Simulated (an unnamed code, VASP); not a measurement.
# BN in two plane-wave programs

One calculation is typed for both programs; each brings its own data sets. How far apart do they land? The cell is taken from a series of runs on this material, whose earlier steps may have relaxed, scaled, displaced or heated it; both programs get it as it stands.

Program: the unnamed code. Level of theory: plane waves, with VASP 6.6.1 beside it; PBEsol. Results are calculated unless marked as measured.

## 1. Starting point

Symmetry: P6_3/mmc, No. 194, hexagonal system. The conventional cell has a = 2.504 Å, b = 2.504 Å, c = 7.017 Å, α = 90.00°, β = 90.00°, γ = 120.00°. N has 3 B at 1.45 Å nearest. Nearest to B lie 3 N at 1.45 Å. Farther neighbours and most contacts between anions are not listed.

Structure file:

```xyz
4
Lattice="2.5044 0.0000 0.0000 -1.2522 2.1688 0.0000 0.0000 0.0000 7.0173" Properties=species:S:1:pos:R:3 pbc="T T T"
N     1.2522    0.7229    1.7543
N     0.0000    1.4459    5.2630
B     1.2522    0.7229    5.2630
B     0.0000    1.4459    1.7543
```

## 2. VASP: dielectric response, PBEsol

The response to a field tests empty states and converges slowly with the mesh.

Lines of VASP's logs that name or quote its potential files are left out.

Input file INCAR:

```
SYSTEM = BN
PREC = Accurate
ENCUT = 520
EDIFF = 1E-08
NELM = 120
ISMEAR = 0
SIGMA = 0.01
LREAL = .FALSE.
ALGO = Normal
GGA = PS
NBANDS = 14
LORBIT = 11
LWAVE = .FALSE.
LCHARG = .FALSE.
ISIF = 2
LEPSILON = .TRUE.
LASPH = .TRUE.
GGA_COMPAT = .FALSE.
EFERMI = MIDGAP
```

Input file POSCAR:

```
BN
1.0
    2.5043600330      0.0000000000      0.0000000000
   -1.2521800165      2.1688394088      0.0000000000
    0.0000000000      0.0000000000      7.0173380555
N B
2 2
Direct
    0.6666666666      0.3333333332      0.2500000000
    0.3333333332      0.6666666666      0.7500000000
    0.6666666666      0.3333333332      0.7500000000
    0.3333333332      0.6666666666      0.2500000000
```

Input file KPOINTS:

```
Automatic mesh
0
Gamma
10 10 3
0 0 0
```

The projector-augmented-wave data sets are N and B (PBE family, release 64).

Launch:

```sh
$ mpirun -np 1 vasp_std
```

Numbers of over 12 decimals in the logs are rounded to 6 here.

The log of the run:

```text
[banner, memory and clock lines left out]
running    1 mpi-ranks, on    1 nodes
 distrk:  each k-point on    1 cores,    1 groups
 distr:  one band on    1 cores,    1 groups

 POSCAR found type information on POSCAR N B
 POSCAR found :  2 types and       4 ions
|                                                                             |
|               ----> ADVICE to this user running VASP <----                  |
|                                                                             |
|     You enforced a specific xc type in the INCAR file but a different       |
|     [... a line on the potential file left out ...]
|     I HOPE YOU KNOW WHAT YOU ARE DOING!                                     |
|                                                                             |

 LDA part: xc-table for (Slater+PW92), standard interpolation
 POSCAR, INCAR and KPOINTS ok, starting setup
 FFT: planning ... GRIDC
 FFT: planning ... GRID_SOFT
 FFT: planning ... GRID
 WAVECAR not read
 entering main loop
       N       E                     dE             d eps       ncg     rms          rms(c)
DAV:   1     0.570182276510E+02    0.57018E+02   -0.80735E+03   800   0.104E+03
DAV:   2    -0.359621187356E+02   -0.92980E+02   -0.82238E+02  1078   0.239E+02
DAV:   3    -0.400308705988E+02   -0.40688E+01   -0.40382E+01  1030   0.509E+01
DAV:   4    -0.400671619226E+02   -0.36291E-01   -0.36277E-01   940   0.535E+00
DAV:   5    -0.400676119890E+02   -0.45007E-03   -0.44999E-03  1024   0.582E-01    0.110E+01
DAV:   6    -0.369676452486E+02    0.31000E+01   -0.60980E+00   958   0.192E+01    0.506E+00
DAV:   7    -0.366619059817E+02    0.30574E+00   -0.49037E-01   994   0.559E+00    0.308E+00
DAV:   8    -0.365733255248E+02    0.88580E-01   -0.26303E-01   904   0.356E+00    0.434E-01
DAV:   9    -0.365698193741E+02    0.35062E-02   -0.14360E-02   940   0.970E-01    0.178E-01
DAV:  10    -0.365706951851E+02   -0.87581E-03   -0.11720E-03   904   0.267E-01    0.310E-02
DAV:  11    -0.365708154895E+02   -0.12030E-03   -0.99085E-05   976   0.814E-02    0.228E-02
DAV:  12    -0.365708220113E+02   -0.65219E-05   -0.25423E-05   844   0.374E-02    0.251E-03
DAV:  13    -0.365708221487E+02   -0.13741E-06   -0.79071E-07  1024   0.723E-03    0.104E-03
DAV:  14    -0.365708222333E+02   -0.84544E-07   -0.15526E-07   862   0.279E-03    0.325E-04
DAV:  15    -0.365708222299E+02    0.33651E-08   -0.13973E-09   824   0.367E-04
   1 F= -.36570822E+02 E0= -.36570822E+02  d E =0.000000E+00
 Linear response reoptimize wavefunctions to high precision
DAV:   1    -0.365708222281E+02    0.18447E-08   -0.83047E-10   626   0.228E-04
DAV:   2    -0.365708222280E+02    0.16371E-10   -0.71953E-11   500   0.101E-04
 Linear response G [H, r] |phi>, progress :
  Direction:   1
       N       E                     dE             d eps       ncg     rms
RMM:   1    -0.570722927470E+02   -0.57072E+02    0.52836E+01  1644   0.695E+01
RMM:   2    -0.572970017717E+02   -0.22471E+00   -0.29359E+00  1302   0.149E+01
RMM:   3    -0.573323603752E+02   -0.35359E-01   -0.28764E-02  1409   0.131E+00
RMM:   4    -0.573337277157E+02   -0.13673E-02   -0.57303E-04  1468   0.190E-01
RMM:   5    -0.573337583713E+02   -0.30656E-04   -0.13542E-05  1449   0.290E-02
RMM:   6    -0.573337601982E+02   -0.18269E-05   -0.43082E-07  1465   0.482E-03
RMM:   7    -0.573337602507E+02   -0.52427E-07    0.91615E-08  1389   0.105E-03
RMM:   8    -0.573337602534E+02   -0.26872E-08    0.26813E-07  1102   0.335E-04
RMM:   9    -0.573337602561E+02   -0.27004E-08    0.47566E-07   991   0.245E-04
RMM:  10    -0.573337602543E+02    0.17770E-08    0.35653E-06   877   0.230E-04
RMM:  11    -0.573337602546E+02   -0.33302E-09   -0.28057E-06   827   0.230E-04
RMM:  12    -0.573337602524E+02    0.21867E-08   -0.75306E-06   795   0.232E-04
 Linear response G [H, r] |phi>, progress :
  Direction:   2
       N       E                     dE             d eps       ncg     rms
RMM:   1    -0.606958227299E+02   -0.60696E+02   -0.14293E+01  1577   0.661E+01
RMM:   2    -0.612473661025E+02   -0.55154E+00   -0.18820E+00  1304   0.121E+01
RMM:   3    -0.612702569357E+02   -0.22891E-01   -0.19561E-02  1395   0.106E+00
RMM:   4    -0.612708645771E+02   -0.60764E-03   -0.35118E-04  1437   0.151E-01
RMM:   5    -0.612708768070E+02   -0.12230E-04   -0.94703E-06  1447   0.212E-02
RMM:   6    -0.612708772795E+02   -0.47252E-06   -0.48834E-07  1449   0.336E-03
RMM:   7    -0.612708772962E+02   -0.16683E-07   -0.32104E-07  1350   0.728E-04
RMM:   8    -0.612708772937E+02    0.24353E-08   -0.35801E-07  1068   0.311E-04
RMM:   9    -0.612708772929E+02    0.84237E-09   -0.82968E-07   927   0.266E-04
RMM:  10    -0.612708772938E+02   -0.90640E-09   -0.51468E-06   857   0.262E-04
RMM:  11    -0.612708772989E+02   -0.50738E-08   -0.14140E-05   807   0.264E-04
RMM:  12    -0.612708772999E+02   -0.10639E-08    0.93910E-07   782   0.264E-04
 Linear response G [H, r] |phi>, progress :
  Direction:   3
       N       E                     dE             d eps       ncg     rms
RMM:   1    -0.556134032237E+02   -0.55613E+02    0.10775E+02  1433   0.785E+01
RMM:   2    -0.588781610378E+02   -0.32648E+01   -0.17050E+00  1279   0.106E+01
RMM:   3    -0.589018011470E+02   -0.23640E-01   -0.24247E-02  1325   0.989E-01
RMM:   4    -0.589023455162E+02   -0.54437E-03   -0.75483E-04  1378   0.178E-01
RMM:   5    -0.589023571177E+02   -0.11602E-04   -0.18397E-05  1347   0.243E-02
RMM:   6    -0.589023575728E+02   -0.45512E-06   -0.10153E-06  1308   0.478E-03
RMM:   7    -0.589023575914E+02   -0.18504E-07   -0.76781E-08  1154   0.954E-04
RMM:   8    -0.589023575921E+02   -0.74464E-09   -0.41492E-08  1100   0.298E-04
 Linear response to external field (no local field effect), progress :
  Direction:   1
       N       E                     dE             d eps       ncg     rms          rms(c)
RMM:   1    -0.420804148934E+00   -0.42080E+00   -0.19126E+00  1544   0.311E+00
RMM:   2    -0.432532862859E+00   -0.11729E-01   -0.38624E-03  1338   0.346E-01
RMM:   3    -0.432571239445E+00   -0.38377E-04   -0.49984E-05  1347   0.318E-02
RMM:   4    -0.432571847357E+00   -0.60791E-06   -0.76168E-07  1416   0.464E-03
RMM:   5    -0.432571856153E+00   -0.87951E-08   -0.13513E-08  1300   0.552E-04
 change of polarisation eV/A/(eV/A) component  1 :     0.865     0.218    -0.016
 dielectric tensor                  component  1 :     5.107     1.036    -0.074
 Linear response to external field (no local field effect), progress :
  Direction:   2
       N       E                     dE             d eps       ncg     rms          rms(c)
RMM:   1    -0.345691105176E+00   -0.34569E+00   -0.13950E+00  1491   0.300E+00
RMM:   2    -0.354853081641E+00   -0.91620E-02   -0.30193E-03  1334   0.331E-01
RMM:   3    -0.354889238086E+00   -0.36156E-04   -0.41712E-05  1349   0.307E-02
RMM:   4    -0.354889830961E+00   -0.59287E-06   -0.75139E-07  1421   0.475E-03
RMM:   5    -0.354889839292E+00   -0.83304E-08   -0.14775E-08  1304   0.567E-04
 change of polarisation eV/A/(eV/A) component  2 :     0.218     0.710    -0.020
 dielectric tensor                  component  2 :     1.036     4.370    -0.097
 Linear response to external field (no local field effect), progress :
  Direction:   3
       N       E                     dE             d eps       ncg     rms          rms(c)
RMM:   1    -0.194243913000E+00   -0.19424E+00   -0.42287E-01  1513   0.234E+00
RMM:   2    -0.196955384608E+00   -0.27115E-02   -0.27352E-03  1280   0.385E-01
RMM:   3    -0.196977438910E+00   -0.22054E-04   -0.23485E-05  1298   0.272E-02
RMM:   4    -0.196977730496E+00   -0.29159E-06   -0.40431E-07  1306   0.406E-03
RMM:   5    -0.196977734673E+00   -0.41763E-08   -0.69753E-09  1212   0.407E-04
 change of polarisation eV/A/(eV/A) component  3 :    -0.016    -0.020     0.394
 dielectric tensor                  component  3 :    -0.074    -0.097     2.870
 Linear response to external field, progress :
  Direction:   1
       N       E                     dE             d eps       ncg     rms          rms(c)
RMM:   1    -0.383700141267E+00   -0.38370E+00   -0.16584E+00  3290   0.298E+00
RMM:   2    -0.393694228549E+00   -0.99941E-02   -0.33527E-03  2900   0.324E-01    0.849E-01
RMM:   3    -0.388239034654E+00    0.54552E-02   -0.59491E-03  2935   0.524E-01    0.498E-01
RMM:   4    -0.401212882023E+00   -0.12974E-01   -0.80148E-03  2951   0.612E-01    0.808E-02
RMM:   5    -0.403977878987E+00   -0.27650E-02   -0.18024E-04  3018   0.103E-01    0.761E-03
RMM:   6    -0.404115675868E+00   -0.13780E-03   -0.29951E-06  3150   0.110E-02    0.373E-03
RMM:   7    -0.404277806883E+00   -0.16213E-03   -0.72606E-07  2975   0.624E-03    0.417E-04
RMM:   8    -0.404286718792E+00   -0.89119E-05    0.20146E-09  3208   0.850E-04    0.162E-04
RMM:   9    -0.404288100565E+00   -0.13818E-05   -0.13640E-08  2972   0.414E-04    0.118E-05
RMM:  10    -0.404287948187E+00    0.15238E-06    0.52437E-08  2022   0.595E-05    0.592E-06
 change of polarisation eV/A/(eV/A) component  1 :     0.764     0.069     0.002
 dielectric tensor                  component  1 :     4.627     0.329     0.011
 Linear response to external field, progress :
  Direction:   2
       N       E                     dE             d eps       ncg     rms          rms(c)
RMM:   1    -0.383421278094E+00   -0.38342E+00   -0.16556E+00  3388   0.300E+00
RMM:   2    -0.393692935218E+00   -0.10272E-01   -0.34409E-03  2932   0.332E-01    0.849E-01
RMM:   3    -0.388236027513E+00    0.54569E-02   -0.59066E-03  2968   0.524E-01    0.497E-01
RMM:   4    -0.401202206923E+00   -0.12966E-01   -0.80618E-03  3012   0.612E-01    0.809E-02
RMM:   5    -0.403985197263E+00   -0.27830E-02   -0.18499E-04  3050   0.102E-01    0.763E-03
RMM:   6    -0.404106449602E+00   -0.12125E-03    0.31865E-06  3170   0.107E-02    0.388E-03
RMM:   7    -0.404276021445E+00   -0.16957E-03   -0.62020E-07  3000   0.649E-03    0.415E-04
RMM:   8    -0.404285569734E+00   -0.95483E-05   -0.99082E-07  3223   0.809E-04    0.162E-04
RMM:   9    -0.404287702199E+00   -0.21325E-05   -0.40704E-07  2779   0.345E-04    0.210E-05
RMM:  10    -0.404288036015E+00   -0.33382E-06    0.16675E-08  2334   0.857E-05    0.608E-06
 change of polarisation eV/A/(eV/A) component  2 :     0.069     0.764    -0.017
 dielectric tensor                  component  2 :     0.329     4.627    -0.080
 Linear response to external field, progress :
  Direction:   3
       N       E                     dE             d eps       ncg     rms          rms(c)
RMM:   1    -0.194243913000E+00   -0.19424E+00   -0.42287E-01  1513   0.234E+00
RMM:   2    -0.196955384608E+00   -0.27115E-02   -0.27352E-03  1280   0.385E-01    0.671E-01
RMM:   3    -0.168685565319E+00    0.28270E-01   -0.23892E-02  1175   0.919E-01    0.337E-01
RMM:   4    -0.170933557295E+00   -0.22480E-02   -0.21354E-02  1224   0.861E-01    0.109E-01
RMM:   5    -0.176612627573E+00   -0.56791E-02   -0.59463E-04  1289   0.177E-01    0.133E-02
RMM:   6    -0.176840939665E+00   -0.22831E-03   -0.20185E-05  1325   0.211E-02    0.597E-03
RMM:   7    -0.177135489223E+00   -0.29455E-03   -0.26672E-06  1300   0.118E-02    0.118E-03
RMM:   8    -0.177167712494E+00   -0.32223E-04   -0.18889E-07  1317   0.253E-03    0.334E-04
RMM:   9    -0.177162196870E+00    0.55156E-05   -0.21056E-08  1330   0.889E-04    0.426E-05
RMM:  10    -0.177161963366E+00    0.23350E-06   -0.81288E-10  1141   0.120E-04    0.156E-05
RMM:  11    -0.177162283270E+00   -0.31990E-06   -0.79968E-11   877   0.585E-05    0.344E-06
 change of polarisation eV/A/(eV/A) component  3 :    -0.016    -0.020     0.317
 dielectric tensor                  component  3 :    -0.074    -0.096     2.507
 Born effective charges drift removed
```

From OUTCAR (step 2):

```text
ion  position               nearest neighbor table
   1  0.667  0.333  0.250-   4 1.45   4 1.45   4 1.45
   2  0.333  0.667  0.750-   3 1.45   3 1.45   3 1.45
   3  0.667  0.333  0.750-   2 1.45   2 1.45   2 1.45
   4  0.333  0.667  0.250-   1 1.45   1 1.45   1 1.45

  LATTYP: Found a hexagonal cell.
 ALAT       =     2.5043600330
 C/A-ratio  =     2.8020484128

 Subroutine GETGRP returns: Found 24 space group operations
 (whereof 12 operations were pure point group operations)

The static configuration has the point symmetry D_3d.
 The point group associated with its full space group is D_6h.

 Found     28 irreducible k-points:

   k-points           NKPTS =     28   k-points in BZ     NKDIM =     28   number of bands    NBANDS=     14

   dimension x,y,z NGX =    20 NGY =   20 NGZ =   54
   dimension x,y,z NGXF=    40 NGYF=   40 NGZF=  108

   ENCUT  =  520.0 eV  38.22 Ry    6.18 a.u.   4.66  4.66 13.05*2*pi/ulx,y,z

   NELECT =      16.0000    total number of electrons

 k-points in reciprocal lattice and weights: Automatic mesh
   0.00000000  0.00000000  0.00000000       0.003
   0.10000000 -0.00000000  0.00000000       0.020
   0.20000000 -0.00000000  0.00000000       0.020
   0.30000000 -0.00000000  0.00000000       0.020
   0.40000000 -0.00000000  0.00000000       0.020
   0.50000000 -0.00000000  0.00000000       0.010
   0.10000000  0.10000000  0.00000000       0.020
   0.20000000  0.10000000  0.00000000       0.040
   0.30000000  0.10000000  0.00000000       0.040
[...]
0.40000000  0.20000000  0.33333333       0.040
   0.30000000  0.30000000  0.33333333       0.040

 average (electrostatic) potential at core
       1 -65.3677       2 -65.3677       3 -29.4730       4 -29.4730

  Total        0.1148523      0.1148523     -0.0277286      0.0000000      0.0000000     -0.0000000
  in kB        4.8278474      4.8278474     -1.1655811      0.0000000      0.0000000     -0.0000000
  external PRESSURE =       2.8300379 kB  Pullay stress =       0.0000000 kB

  energy-cutoff  :      520.00
  volume of cell :       38.12
      direct lattice vectors                 reciprocal lattice vectors
     2.504360033  0.000000000  0.000000000     0.399303609  0.230538046  0.000000000
    -1.252180017  2.168839409  0.000000000     0.000000000  0.461076093  0.000000000
     0.000000000  0.000000000  7.017338055     0.000000000  0.000000000  0.142504179

 POSITION                                       TOTAL-FORCE (eV/Angst)
 -----------------------------------------------------------------------------------
      1.25218      0.72295      1.75433        -0.000000      0.000000      0.000000
     -0.00000      1.44589      5.26300        -0.000000      0.000000      0.000000
      1.25218      0.72295      5.26300         0.000000     -0.000000      0.000000
     -0.00000      1.44589      1.75433        -0.000000      0.000000      0.000000
 -----------------------------------------------------------------------------------
    total drift:                                0.000000      0.000000      0.000000

 MACROSCOPIC STATIC DIELECTRIC TENSOR (including local field effects in DFT)
 ------------------------------------------------------
           4.626981     0.000000     0.000000
           0.000000     4.626981     0.000000
           0.000000     0.000000     2.506578
 ------------------------------------------------------

 PIEZOELECTRIC TENSOR (including local field effects)  for field in x, y, z        (C/m^2)
          XX          YY          ZZ          XY          YZ          ZX
  --------------------------------------------------------------------------------
  x     0.00000     0.00000     0.00000     0.00000     0.00000     0.00000
  y     0.00000     0.00000     0.00000     0.00000     0.00000     0.00000
  z     0.00000     0.00000     0.00000     0.00000     0.00000     0.00000

 BORN EFFECTIVE CHARGES (including local field effects) (in |e|, cummulative output)
 ---------------------------------------------------------------------------------
 ion    1
    1    -2.70697     0.00000     0.00000
    2     0.00000    -2.70697     0.00000
    3     0.00000     0.00000    -0.65043
 ion    2
    1    -2.70697     0.00000     0.00000
    2     0.00000    -2.70697     0.00000
    3     0.00000     0.00000    -0.65043
 ion    3
    1     2.70697     0.00000     0.00000
    2     0.00000     2.70697     0.00000
    3     0.00000     0.00000     0.65043
 ion    4
    1     2.70697     0.00000     0.00000
    2     0.00000     2.70697     0.00000
    3     0.00000     0.00000     0.65043
```

(Continued in part 2 of 2.)

[Lines on the potential files, build, host, timing and source positions are cut from VASP's logs without a mark.]

[Logs are printed without paths, hosts, clocks, repeated set-up lines and the standing remarks that a program may print on its own settings, such as how far it seeks lower states.]

[Hosts, paths, dates, database ids (printed as entryN), source tags and the programs' standing remarks are cut or masked in the printed files.]

[VASP runs that did not converge can be left out without a line of their own.]
